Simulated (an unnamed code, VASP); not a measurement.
# CaFe2As2: VASP beside the unnamed code, part 2 of 3

Wanted: the spread between two codes on one cell, functional and k mesh. The cell is taken from a series of VASP runs on this material, whose earlier steps may have relaxed, scaled or displaced it; both programs get it as it stands.

VASP 6.6.1 and the unnamed code.

So far. Step 2 (VASP: single point, LDA): The run ends at a pressure of -12.44 GPa, with forces up to 2.4 eV/Å.

## (3) the unnamed code: single point, LDA

Level of this step: the unnamed code beside VASP: Kohn-Sham DFT, plane waves, LDA (unnamed code).

The unnamed code runs on its default PAW (the set named soft_2) files.

The same cell, functional (in two slightly different forms), mesh and smearing now go to the unnamed code, which takes its cutoff from its data sets.

Contents of input.yaml:

```yaml
crystal:
  lattice:
    - [0.0, 2.7476037344, 5.9011939204]
    - [2.7440008356, 0.0, 5.9011939204]
    - [2.7440008356, 2.7476037344, 0.0]
  atoms:
    - { symbol: As, position: [0.1237645, 0.1237645, 0.8762355] }
    - { symbol: As, position: [0.8762355, 0.8762355, 0.1237645] }
    - { symbol: Fe, position: [0.75, 0.75, 0.75], spin: 3.0 }
    - { symbol: Fe, position: [0.25, 0.25, 0.25], spin: -3.0 }
    - { symbol: Ca, position: [0.5, 0.5, 0.5] }
hamiltonian:
  xc: lda
  pseudopotentials: { kind: paw }
magnetization:
  spin_polarized: true
kpoints:
  mp_grid: { grid: [8, 8, 8] }
scf:
  occupations: { method: methfessel_paxton, width: 0.15 }
  n_extra_bands: 10
output:
  forces: true
  stress: true
  eigenvalues: true
```

The run is started by

```sh
$ dft run input.yaml --threads 2 --pin off --max-ram 4608MiB --backend cpu --events-out ev --progress --plain --runs-dir out
```

Numbers of over 12 decimals in the logs are rounded to 6 here.

The program printed:

```text
scf.n_extra_bands = 10 over 36 filled bands (N_el = 72.0): the run solves 46 bands
Engine: dft, aarch64-unknown-linux-gnu
Pseudopotentials: kind: paw
Pseudopotential: As, paw, valence charge 15, recommended cutoff 420 eV (normal), As.paw
Pseudopotential: Fe, paw, valence charge 16, recommended cutoff 420 eV (normal), Fe.paw
Pseudopotential: Ca, paw, valence charge 10, recommended cutoff 420 eV (normal), Ca.paw
Functional definition: SPW92
  exchange = slater_x
  correlation = pw_c
Crystal: 5 atoms, lattice volume = 88.983 Å³
Basis set: ecut = 420 eV, 1759 PW (Γ)
Bands: 46, of which v1, the nominal top of the filled ones, is band 36 counted from 1 (35 counted from 0)
Symmetry: 4 space group operations
Space group: F222 (ITA 22), of the structure as read, at distance tolerance 4.5e-5 Å
Magnetic group: BNS 69.525 (UNI 623), of the structure as read, at distance tolerance 4.5e-5 Å
k-points: 95 of 512 (time reversal used)
Non-local potential: As, projectors of the file, l = 0: 2, l = 1: 2, l = 2: 3, l = 3: 1
Non-local potential: Fe, projectors of the file, l = 0: 3, l = 1: 2, l = 2: 3, l = 3: 1
Non-local potential: Ca, projectors of the file, l = 0: 3, l = 1: 2, l = 2: 2
PAW form: soft (Blöchl's): semilocal exchange-correlation on the pseudo side does not see the compensation charge
PAW frozen core: As, regenerated for the run's functional, and the local potential with it (the file was generated under x = pbe(κ = 0.804, μ = 0.219515), c = pbe(β = 0.066725))
PAW frozen core: Fe, regenerated for the run's functional, and the local potential with it (the file was generated under x = pbe(κ = 0.804, μ = 0.219515), c = pbe(β = 0.066725))
PAW frozen core: Ca, regenerated for the run's functional, and the local potential with it (the file was generated under x = pbe(κ = 0.804, μ = 0.219515), c = pbe(β = 0.066725))
PAW one-centre angular grid: As, 590 points (default); XC on 64 Gauss nodes
PAW one-centre angular grid: Fe, 590 points (default); XC on 64 Gauss nodes
PAW one-centre angular grid: Ca, 110 points (default); XC on 64 Gauss nodes
Initial density: superposition of atomic densities (chi_scale 0.1, normalization cell, long waves kept (reshape's long-wave potential 0.02 eV rms))
Starting moments: Σ|m| = 6 μB on 2 of 5 sites
Starting magnetic order: antiferromagnet; an inversion exchanges its spin sublattices: spin-degenerate at every k-point
Initial wavefunctions: pseudopotential atomic-orbital guess
Functional: x = slater, c = lda
SCF iter   1: F=—  HF=-20161.144640 eV  |F-HF|=—  |Δ(HF+E_count)|=         —  Δρ=3.59e-2 (↑3.59e-2 ↓3.59e-2)  dr2=3.54e0  dr2_m=5.64e-1  M=-0.000 μB ∫|m|=4.882 μB  β_m=0.30  ethr=3.10e-3  ⟨swp⟩=7.7  Hψ=37056  notcnv=0
Mixer restart at iter 1: flushing history
preconditioner: auto → Kerker (q_TF=auto, 2.634 Å⁻¹)  [metal: Δε(μ)=0.008 eV  Ē_g=5.886 eV  σ=0.150 eV  W_gap=0.03  n_scr=32 (ndim 8)  ℏωp=20.8 eV  f_vac=0.000  D(μ)=8.70/eV (n_scr^D=118)]
spin=Collinear: Kerker preconditioning applied to the charge; magnetization (m = ρ↑ − ρ↓) channel mixes plain (no charge-response kernel on spin).
SCF iter   2: F=—  HF=-20161.096775 eV  |F-HF|=—  |Δ(HF+E_count)|=   4.79e-2  Δρ=3.12e-2 (↑3.12e-2 ↓3.12e-2)  dr2=1.62e0  dr2_m=5.73e-1  M=-0.000 μB ∫|m|=4.615 μB  β_m=0.65  ethr=3.10e-3  ⟨swp⟩=2.1  Hψ=11454  notcnv=0  defer=398
SCF iter   3: F=—  HF=-20162.268174 eV  |F-HF|=—  |Δ(HF+E_count)|=    1.17e0  Δρ=2.59e-2 (↑2.59e-2 ↓2.59e-2)  dr2=5.29e-1  dr2_m=4.74e-1  M=0.000 μB ∫|m|=3.917 μB  β_m=0.82  ethr=2.25e-3  ⟨swp⟩=3.1  Hψ=14384  notcnv=0  defer=398
SCF iter   4: F=—  HF=-20162.233394 eV  |F-HF|=—  |Δ(HF+E_count)|=   3.48e-2  Δρ=1.44e-2 (↑1.44e-2 ↓1.44e-2)  dr2=9.48e-1  dr2_m=1.49e-2  M=0.000 μB ∫|m|=3.712 μB  β_m=0.81  ethr=7.34e-4  ⟨swp⟩=2.4  Hψ=18258  notcnv=0  defer=522
SCF iter   5: F=—  HF=-20162.030939 eV  |F-HF|=—  |Δ(HF+E_count)|=   2.02e-1  Δρ=8.49e-3 (↑8.49e-3 ↓8.49e-3)  dr2=1.69e-1  dr2_m=1.61e-2  M=0.000 μB ∫|m|=3.513 μB  β_m=0.74  ethr=7.34e-4  ⟨swp⟩=3.0  Hψ=17350  notcnv=0  defer=522
SCF iter   6: F=—  HF=-20162.104909 eV  |F-HF|=—  |Δ(HF+E_count)|=   7.40e-2  Δρ=4.13e-3 (↑4.13e-3 ↓4.13e-3)  dr2=2.43e-2  dr2_m=7.63e-3  M=-0.000 μB ∫|m|=3.709 μB  β_m=0.87  ethr=2.35e-4  ⟨swp⟩=2.9  Hψ=16285  notcnv=0  defer=524
SCF iter   7: F=—  HF=-20162.111000 eV  |F-HF|=—  |Δ(HF+E_count)|=   6.09e-3  Δρ=2.21e-3 (↑2.21e-3 ↓2.21e-3)  dr2=2.31e-2  dr2_m=1.76e-5  M=-0.000 μB ∫|m|=3.860 μB  β_m=0.78  ethr=3.38e-5  ⟨swp⟩=2.0  Hψ=16445  notcnv=0  defer=526
SCF iter   8: F=—  HF=-20162.111715 eV  |F-HF|=—  |Δ(HF+E_count)|=   7.14e-4  Δρ=2.39e-3 (↑2.39e-3 ↓2.39e-3)  dr2=2.31e-2  dr2_m=1.83e-4  M=-0.000 μB ∫|m|=3.868 μB  β_m=0.76  ethr=3.21e-5  ⟨swp⟩=1.1  Hψ=9666  notcnv=0  defer=500
SCF iter   9: F=—  HF=-20162.110111 eV  |F-HF|=—  |Δ(HF+E_count)|=   1.60e-3  Δρ=3.89e-4 (↑3.49e-4 ↓3.89e-4)  dr2=5.76e-4  dr2_m=8.13e-7  M=-0.001 μB ∫|m|=3.870 μB  β_m=0.72  ethr=3.20e-5  ⟨swp⟩=2.0  Hψ=10185  notcnv=0  defer=500
[...]
Mixer restart at iter 11: flushing history
iteration 11: the input's own smearing fills from here on; a Gaussian of 0.15 eV has filled iterations ahead of it
SCF iter  12: F=—  HF=-20162.067901 eV  |F-HF|=—  |Δ(HF+E_count)|=   1.57e-4  S|Δr|=    0.00e0  Δρ=1.82e-3 (↑1.82e-3 ↓7.99e-4)  dr2=5.63e-3  dr2_m=3.28e-4  M=-0.022 μB ∫|m|=3.883 μB  β_m=0.26  ethr=3.40e-8  ⟨swp⟩=3.0  Hψ=17297  notcnv=0  defer=492  recentre
SCF iter  13: F=—  HF=-20162.067770 eV  |F-HF|=—  |Δ(HF+E_count)|=   1.31e-4  S|Δr|=    0.00e0  Δρ=1.56e-3 (↑1.56e-3 ↓1.33e-3)  dr2=6.58e-3  dr2_m=5.00e-4  M=0.028 μB ∫|m|=3.874 μB  β_m=0.22  ethr=3.40e-8  ⟨swp⟩=3.0  Hψ=16758  notcnv=0  defer=476
SCF iter  14: F=—  HF=-20162.067615 eV  |F-HF|=—  |Δ(HF+E_count)|=   1.56e-4  S|Δr|=    0.00e0  Δρ=2.75e-4 (↑2.75e-4 ↓2.68e-4)  dr2=3.70e-4  dr2_m=2.14e-5  M=-0.004 μB ∫|m|=3.876 μB  β_m=0.15  ethr=3.40e-8  ⟨swp⟩=2.0  Hψ=15249  notcnv=0  defer=470
SCF iter  15: F=—  HF=-20162.067586 eV  |F-HF|=—  |Δ(HF+E_count)|=   2.85e-5  S|Δr|=    0.00e0  Δρ=1.35e-4 (↑1.35e-4 ↓1.08e-4)  dr2=6.67e-5  dr2_m=6.15e-6  M=-0.001 μB ∫|m|=3.879 μB  β_m=0.45  ethr=3.40e-8  ⟨swp⟩=2.0  Hψ=10665  notcnv=0  defer=470
SCF iter  16: F=—  HF=-20162.067576 eV  |F-HF|=—  |Δ(HF+E_count)|=   1.01e-5  S|Δr|=    0.00e0  Δρ=8.11e-5 (↑8.11e-5 ↓7.03e-5)  dr2=5.53e-6  dr2_m=3.99e-6  M=-0.000 μB ∫|m|=3.882 μB  β_m=0.81  ethr=3.40e-8  ⟨swp⟩=2.0  Hψ=10719  notcnv=0  defer=470
SCF iter  17: F=—  HF=-20162.067577 eV  |F-HF|=—  |Δ(HF+E_count)|=   1.52e-6  S|Δr|=    0.00e0  Δρ=5.11e-5 (↑4.60e-5 ↓5.11e-5)  dr2=4.56e-6  dr2_m=7.09e-7  M=0.000 μB ∫|m|=3.887 μB  β_m=0.91  ethr=7.68e-9  ⟨swp⟩=2.0  Hψ=14118  notcnv=0  defer=470
SCF iter  18: F=—  HF=-20162.067578 eV  |F-HF|=—  |Δ(HF+E_count)|=   4.65e-7  S|Δr|=    0.00e0  Δρ=2.66e-5 (↑2.04e-5 ↓2.66e-5)  dr2=1.95e-6  dr2_m=9.73e-8  M=-0.000 μB ∫|m|=3.889 μB  β_m=0.75  ethr=6.33e-9  ⟨swp⟩=2.0  Hψ=13459  notcnv=0  defer=470
SCF iter  19: F=—  HF=-20162.067577 eV  |F-HF|=—  |Δ(HF+E_count)|=   6.25e-7  S|Δr|=    0.00e0  Δρ=2.04e-5 (↑2.04e-5 ↓2.03e-5)  dr2=1.80e-6  dr2_m=3.82e-8  M=-0.000 μB ∫|m|=3.889 μB  β_m=0.88  ethr=2.71e-9  ⟨swp⟩=2.0  Hψ=12012  notcnv=0  defer=470
SCF iter  20: F=-20162.067577 eV  HF=-20162.067577 eV  |F-HF|=7.35e-8  |Δ(HF+E_count)|=   1.31e-7  S|Δr|=    0.00e0  Δρ=6.28e-6 (↑3.67e-6 ↓6.28e-6)  dr2=7.55e-8  dr2_m=6.14e-9  M=-0.000 μB ∫|m|=3.889 μB  ethr=1.39e-10  ⟨swp⟩=9.2  Hψ=34121  notcnv=0
SCF 1 converged in 20 iterations: F = -20162.067577 eV  dr2 = 7.55e-8
  greatest PAW one-centre occupation: 1.003 electrons in one spin orbital (limit 2), on the Fe atom at site 3 (counted from 0), in its partial waves of l = 1
this state was not tested for a lower state beside it, because cold or Methfessel-Paxton smearing, or corrected tetrahedra, fill the levels in a way that the test cannot read (fill_not_monotonic; see scf.lower_state_search)
SCF converged after 20 iterations
Magnetization: -0.0001 μB (36.0000 up, 36.0000 down)
Absolute magnetization: 3.8932 μB (∫|ρ↑−ρ↓|, with the PAW one-centre terms)
Spin contamination: 1.4074 ħ² per cell (⟨S²⟩ above its minimum at these occupations)
Per-site moments (μB) at R_I (Å): [(-5.82348959607358e-7, 1.009527), (-5.823489596246787e-7, 1.009527), (1.759127, 1.009527), (-1.759204, 1.009527), (-5.657410982215156e-7, 1.282287)]
Free energy (F): -20162.067577 eV
Harris-Foulkes:  -20162.067577 eV  (|F-HF|=7.35e-8)
Internal energy: -20162.058240 eV  (E = F + TS)
E sigma→0 (E₀):  -20162.065243 eV
Entropy (-TS):   -0.009337 eV (-1.867 meV/atom)
Fermi energy:    12.311403 eV
--- Per-component energies (eV) ---
  E_band       = -1120.058045
  E_kinetic    = 1188.307527
  E_local      = -10082.164005  (includes V_loc(G=0)·N_el)
  E_nonlocal   = -812.943103
  E_hartree    = 4717.205378
  E_xc         = -527.068642
  E_vxc        = -631.976810  (∫ρ·V_xc dr)
  E_paw        = -6938.644511  (= ΣΔE_a)
  E_vpaw       = -215.708566  (= ΣTr[D̂ρ^β])
  E_aug_tail   = 0.001698  (compensation charges beyond the density's cutoff)
  E_ewald      = -7711.989280
  E_core_change = 5.236697  (= ΣΔE_core)
  E_smearing   = -0.009337  (= −TS)
  E_closure    = 0.000000  (closes the sum)
  Σ components = -20162.067577   (vs F -20162.067577, Δ=0.00e0)
--- Forces (eV/Å), atoms counted from 1 ---
  atom   1  As    -0.00000000     0.00000000     2.28787643
  atom   2  As     0.00000000    -0.00000000    -2.28787643
  atom   3  Fe     0.00000000    -0.00000000     0.00000000
  atom   4  Fe    -0.00000000     0.00000000     0.00000000
  atom   5  Ca    -0.00000000     0.00000000     0.00000000
  max |Σ_I F_I| component: 2.12e-22 eV/Å
--- Stress (GPa, compression-positive) ---
      -10.554389       0.000000      -0.000000
        0.000000     -10.688738       0.000000
       -0.000000       0.000000     -13.968172
  P = ⅓ Tr σ = -11.7371 GPa (-117.371 kbar)
--- Band table (eV; the first three rows and the last of 190) ---
  k-point 0 ↑: bands = [... 32 lower, 11.8905, 12.0986, 12.0994, 12.3016, 12.9126, 13.0389, 13.9507, 13.9515, ... 6 higher]
  k-point 1 ↑: bands = [... 32 lower, 11.6817, 11.9656, 12.0152, 12.2941, 12.7431, 13.0750, 13.7491, 13.9390, ... 6 higher]
  k-point 2 ↑: bands = [... 32 lower, 11.3005, 11.7810, 11.8249, 12.2488, 12.5188, 13.0987, 13.5880, 14.3919, ... 6 higher]
  k-point 94 ↓: bands = [... 32 lower, 10.9626, 12.1889, 12.1900, 12.3751, 12.4868, 13.0405, 13.7217, 14.4146, ... 6 higher]
```

Run time: 71 s. Hardware: 2 threads of Arm Neoverse V2, shared host; peak memory 0.71 GiB; 2.4 min of CPU time.

The run ends at a pressure of -11.74 GPa, with forces up to 2.3 eV/Å.

## (4) Side by side

Known differences besides the potentials themselves: the two LDA forms differ slightly; the data sets hold 72 valence electrons in the unnamed code (default PAW (the set named soft_2) files) and 36 in VASP; the cutoff is 420 eV in the unnamed code and 400 eV in VASP; VASP's log shows a relativistic correction to its local exchange, the unnamed code's none; site moments are counted in spheres of each program's own size. Total energies have different zeros and are not compared.

Compared:

```
          quantity  unnamed   VASP  difference
    pressure (GPa)  -11.74  -12.44       +0.70
moment on Fe3 (μB)    1.76    1.60       +0.16
moment on Fe4 (μB)   -1.76   -1.60       -0.16
```

Forces (eV/Å; atoms numbered as in POSCAR):

```
atom       unnamed x, y, z          VASP x, y, z
 As1   0.000, 0.000, 2.288   0.000, 0.000, 2.403
 As2  0.000, 0.000, -2.288  0.000, 0.000, -2.403
 Fe3   0.000, 0.000, 0.000   0.000, 0.000, 0.000
 Fe4   0.000, 0.000, 0.000   0.000, 0.000, 0.000
 Ca5   0.000, 0.000, 0.000   0.000, 0.000, 0.000
```

The forces differ by 42 meV/Å r.m.s., which is 4.8 % of the r.m.s. force of 0.88 eV/Å (both taken over all components).

## (5) What the set-up changes

Further runs change the set-up of one program: the unnamed code's method, potentials or start, or VASP's data sets, cutoff or form of LDA. The table gives the unnamed code less VASP for each quantity, since a change that brings one quantity closer may part another. Site moments also change with the sphere that a data set brings.

```
                                        run  r.m.s. force difference (meV/Å)  pressure (GPa)  moment on Fe3 (μB)  moment on Fe4 (μB)
                                   as above                               42            0.70                0.16               -0.16
                       cores kept as stored                               43            0.74                0.16               -0.16
   unnamed's larger PAW set (cutoff 950 eV)                               43            0.71                0.16               -0.16
norm-conserving potentials (cutoff 1225 eV)                               89             1.4                0.31               -0.31
```

Wall times of the further runs, in the table's order: the unnamed code 73 s, the unnamed code 4.8 min and the unnamed code 3.1 min, on 2 threads of Arm Neoverse V2, shared host.

## (6) VASP: single point, PBE

A single point gives forces, pressure and levels at one fixed geometry, so differences don't come from the geometry; what else differs is listed under the comparison.

Contents of INCAR:

```
SYSTEM = CaFe2As2
PREC = Accurate
ENCUT = 400
EDIFF = 1E-06
NELM = 150
ISMEAR = 1
SIGMA = 0.15
LREAL = .FALSE.
ALGO = Normal
GGA = PE
NBANDS = 26
ISPIN = 2
MAGMOM = 0 0 3 -3 0
LMAXMIX = 4
LORBIT = 11
LWAVE = .FALSE.
LCHARG = .FALSE.
KPAR = 4
```

Contents of POSCAR:

```
CaFe2As2
1.0
    0.0000000000      2.7476037344      5.9011939204
    2.7440008356      0.0000000000      5.9011939204
    2.7440008356      2.7476037344      0.0000000000
As Fe Ca
2 2 1
Direct
    0.1237645000      0.1237645000      0.8762355000
    0.8762355000      0.8762355000      0.1237645000
    0.7500000000      0.7500000000      0.7500000000
    0.2500000000      0.2500000000      0.2500000000
    0.5000000000      0.5000000000      0.5000000000
```

Contents of KPOINTS:

```
Automatic mesh
0
Gamma
8 8 8
0 0 0
```

PAW data sets: As, Fe and Ca_sv (PBE family, release 64).

The run is started by

```sh
$ mpirun -np 4 vasp_std
```

The program printed:

```text
[banner, memory and clock lines left out]
running    4 mpi-ranks, on    1 nodes
[...]
LDA part: xc-table for (Slater+PW92), standard interpolation
 POSCAR, INCAR and KPOINTS ok, starting setup
[...]
entering main loop
       N       E                     dE             d eps       ncg     rms          rms(c)
DAV:   1     0.249857238019E+03    0.24986E+03   -0.13585E+04  9880   0.115E+03
DAV:   2    -0.137205658156E+02   -0.26358E+03   -0.25450E+03  9882   0.329E+02
DAV:   3    -0.326498111089E+02   -0.18929E+02   -0.18310E+02 16192   0.887E+01
DAV:   4    -0.335474586168E+02   -0.89765E+00   -0.88731E+00 14648   0.175E+01
[...]
DAV:  14    -0.299542842435E+02   -0.11406E-05   -0.92123E-05 15626   0.691E-02    0.260E-02
DAV:  15    -0.299542897124E+02   -0.54689E-05   -0.24892E-05 15278   0.426E-02    0.863E-03
DAV:  16    -0.299542906445E+02   -0.93215E-06   -0.53975E-06 11788   0.177E-02
   1 F= -.29954291E+02 E0= -.29951522E+02  d E =-.830651E-02  mag=    -0.0000
```

Parts of OUTCAR (step 6):

```text
  Total       -0.7240630     -0.8034653     -2.8145728      0.0000000      0.0000000      0.0000000
  in kB      -13.0370309    -14.4667006    -50.6774606      0.0000000      0.0000000      0.0000000
  external PRESSURE =     -26.0603973 kB  Pullay stress =       0.0000000 kB

 POSITION                                       TOTAL-FORCE (eV/Angst)
 -----------------------------------------------------------------------------------
      2.74400      2.74760      1.46072         0.000000      0.000000      1.659027
      2.74400      2.74760     10.34167         0.000000      0.000000     -1.659027
      4.11600      4.12141      8.85179         0.000000     -0.000000     -0.000000
      1.37200      1.37380      2.95060        -0.000000      0.000000     -0.000000
      2.74400      2.74760      5.90119         0.000000      0.000000      0.000000
 -----------------------------------------------------------------------------------
    total drift:                               -0.000000     -0.000000      0.000000

  FREE ENERGIE OF THE ION-ELECTRON SYSTEM (eV)
  ---------------------------------------------------
  free  energy   TOTEN  =       -29.9542906445 eV

  energy  without entropy=      -29.9459841378  energy(sigma->0) =      -29.95152181

 magnetization (x)
# of ion       s       p       d       tot
------------------------------------------
    1        0.000   0.000   0.000   0.000
    2        0.000   0.000   0.000   0.000
    3        0.028   0.040   2.014   2.081
    4       -0.028  -0.040  -2.014  -2.081
    5        0.000   0.000   0.000   0.000
--------------------------------------------------
tot          0.000   0.000   0.000   0.000

[... 2 parts as in an earlier step ...]

[... 1 further part left out ...]
[key lines of the parts left out:]
E-fermi :   5.5110
```

The run ends at a pressure of -2.61 GPa, with forces up to 1.7 eV/Å.

## (7) the unnamed code: single point, PBE

The same cell, functional, mesh and smearing now go to the unnamed code, which takes its cutoff from its data sets.

The cell is taken from a series of VASP runs on this material, whose earlier steps may have relaxed, scaled or displaced it; both programs get it as it stands.

Edit input.yaml of step 3 so:

```diff
@@ -12,3 +12,3 @@
 hamiltonian:
-  xc: lda
+  xc: pbe
   pseudopotentials: { kind: paw }
```

The run is started by

```sh
$ dft run input.yaml --threads 2 --pin off --max-ram 4608MiB --backend cpu --events-out ev --progress --plain --runs-dir out
```

The program printed:

```text
[...]
Crystal: 5 atoms, lattice volume = 88.983 Å³
Basis set: ecut = 420 eV, 1759 PW (Γ), exchange–correlation on 90×90×54 points (8 copies of the dense FFT grid, shifted against one another)
Bands: 46, of which v1, the nominal top of the filled ones, is band 36 counted from 1 (35 counted from 0)
Symmetry: 4 space group operations
[...]
k-point 1 ↑: bands = [... 32 lower, 11.9342, 12.2997, 12.3696, 12.6229, 13.1876, 13.5056, 14.1671, 14.3812, ... 6 higher]
  k-point 2 ↑: bands = [... 32 lower, 11.4897, 12.0799, 12.1917, 12.6420, 12.9727, 13.5272, 14.0058, 14.8100, ... 6 higher]
  k-point 94 ↓: bands = [... 32 lower, 11.2218, 12.4810, 12.4823, 12.7050, 12.8957, 13.4772, 14.1679, 14.8279, ... 6 higher]
[key lines of the parts left out:]
SCF converged after 20 iterations
Magnetization: -0.0000 μB (36.0000 up, 36.0000 down)
Free energy (F): -20492.266759 eV
Fermi energy:    12.733331 eV
P = ⅓ Tr σ = -2.6893 GPa (-26.893 kbar)
```

Run time: 72 s. Hardware: 2 threads; peak memory 0.73 GiB.

The run ends at a pressure of -2.69 GPa, with forces up to 1.7 eV/Å.

## (8) Differences

What differs besides the data sets and the points named for the pairs above, as far as they apply: VASP leaves aspherical gradient terms in its spheres out (LASPH is not set), the unnamed code keeps them. Total energies have different zeros and are not compared.

Compared:

```
          quantity  unnamed  VASP  difference
    pressure (GPa)   -2.69  -2.61       -0.08
moment on Fe3 (μB)    2.04   2.08       -0.04
moment on Fe4 (μB)   -2.04  -2.08       +0.04
```

Forces (eV/Å; atoms numbered as in POSCAR):

```
atom       unnamed x, y, z          VASP x, y, z
 As1   0.000, 0.000, 1.669   0.000, 0.000, 1.659
 As2  0.000, 0.000, -1.669  0.000, 0.000, -1.659
 Fe3   0.000, 0.000, 0.000   0.000, 0.000, 0.000
 Fe4   0.000, 0.000, 0.000   0.000, 0.000, 0.000
 Ca5   0.000, 0.000, 0.000   0.000, 0.000, 0.000
```

The forces differ by 3.8 meV/Å r.m.s., which is 0.6 % of the r.m.s. force of 0.61 eV/Å (both taken over all components). The unnamed code's pressure holds a Pulay correction of 0.03 GPa; VASP's holds none.

(Continued in part 3 of 3.)

[Lines on the potential files, build, host, timing and source positions are cut from VASP's logs without a mark.]

[Logs are printed without paths, hosts, clocks, repeated set-up lines and the standing remarks that a program may print on its own settings, such as how far it seeks lower states.]

[Hosts, paths, dates, database ids (printed as entryN), source tags and the programs' standing remarks are cut or masked in the printed files.]
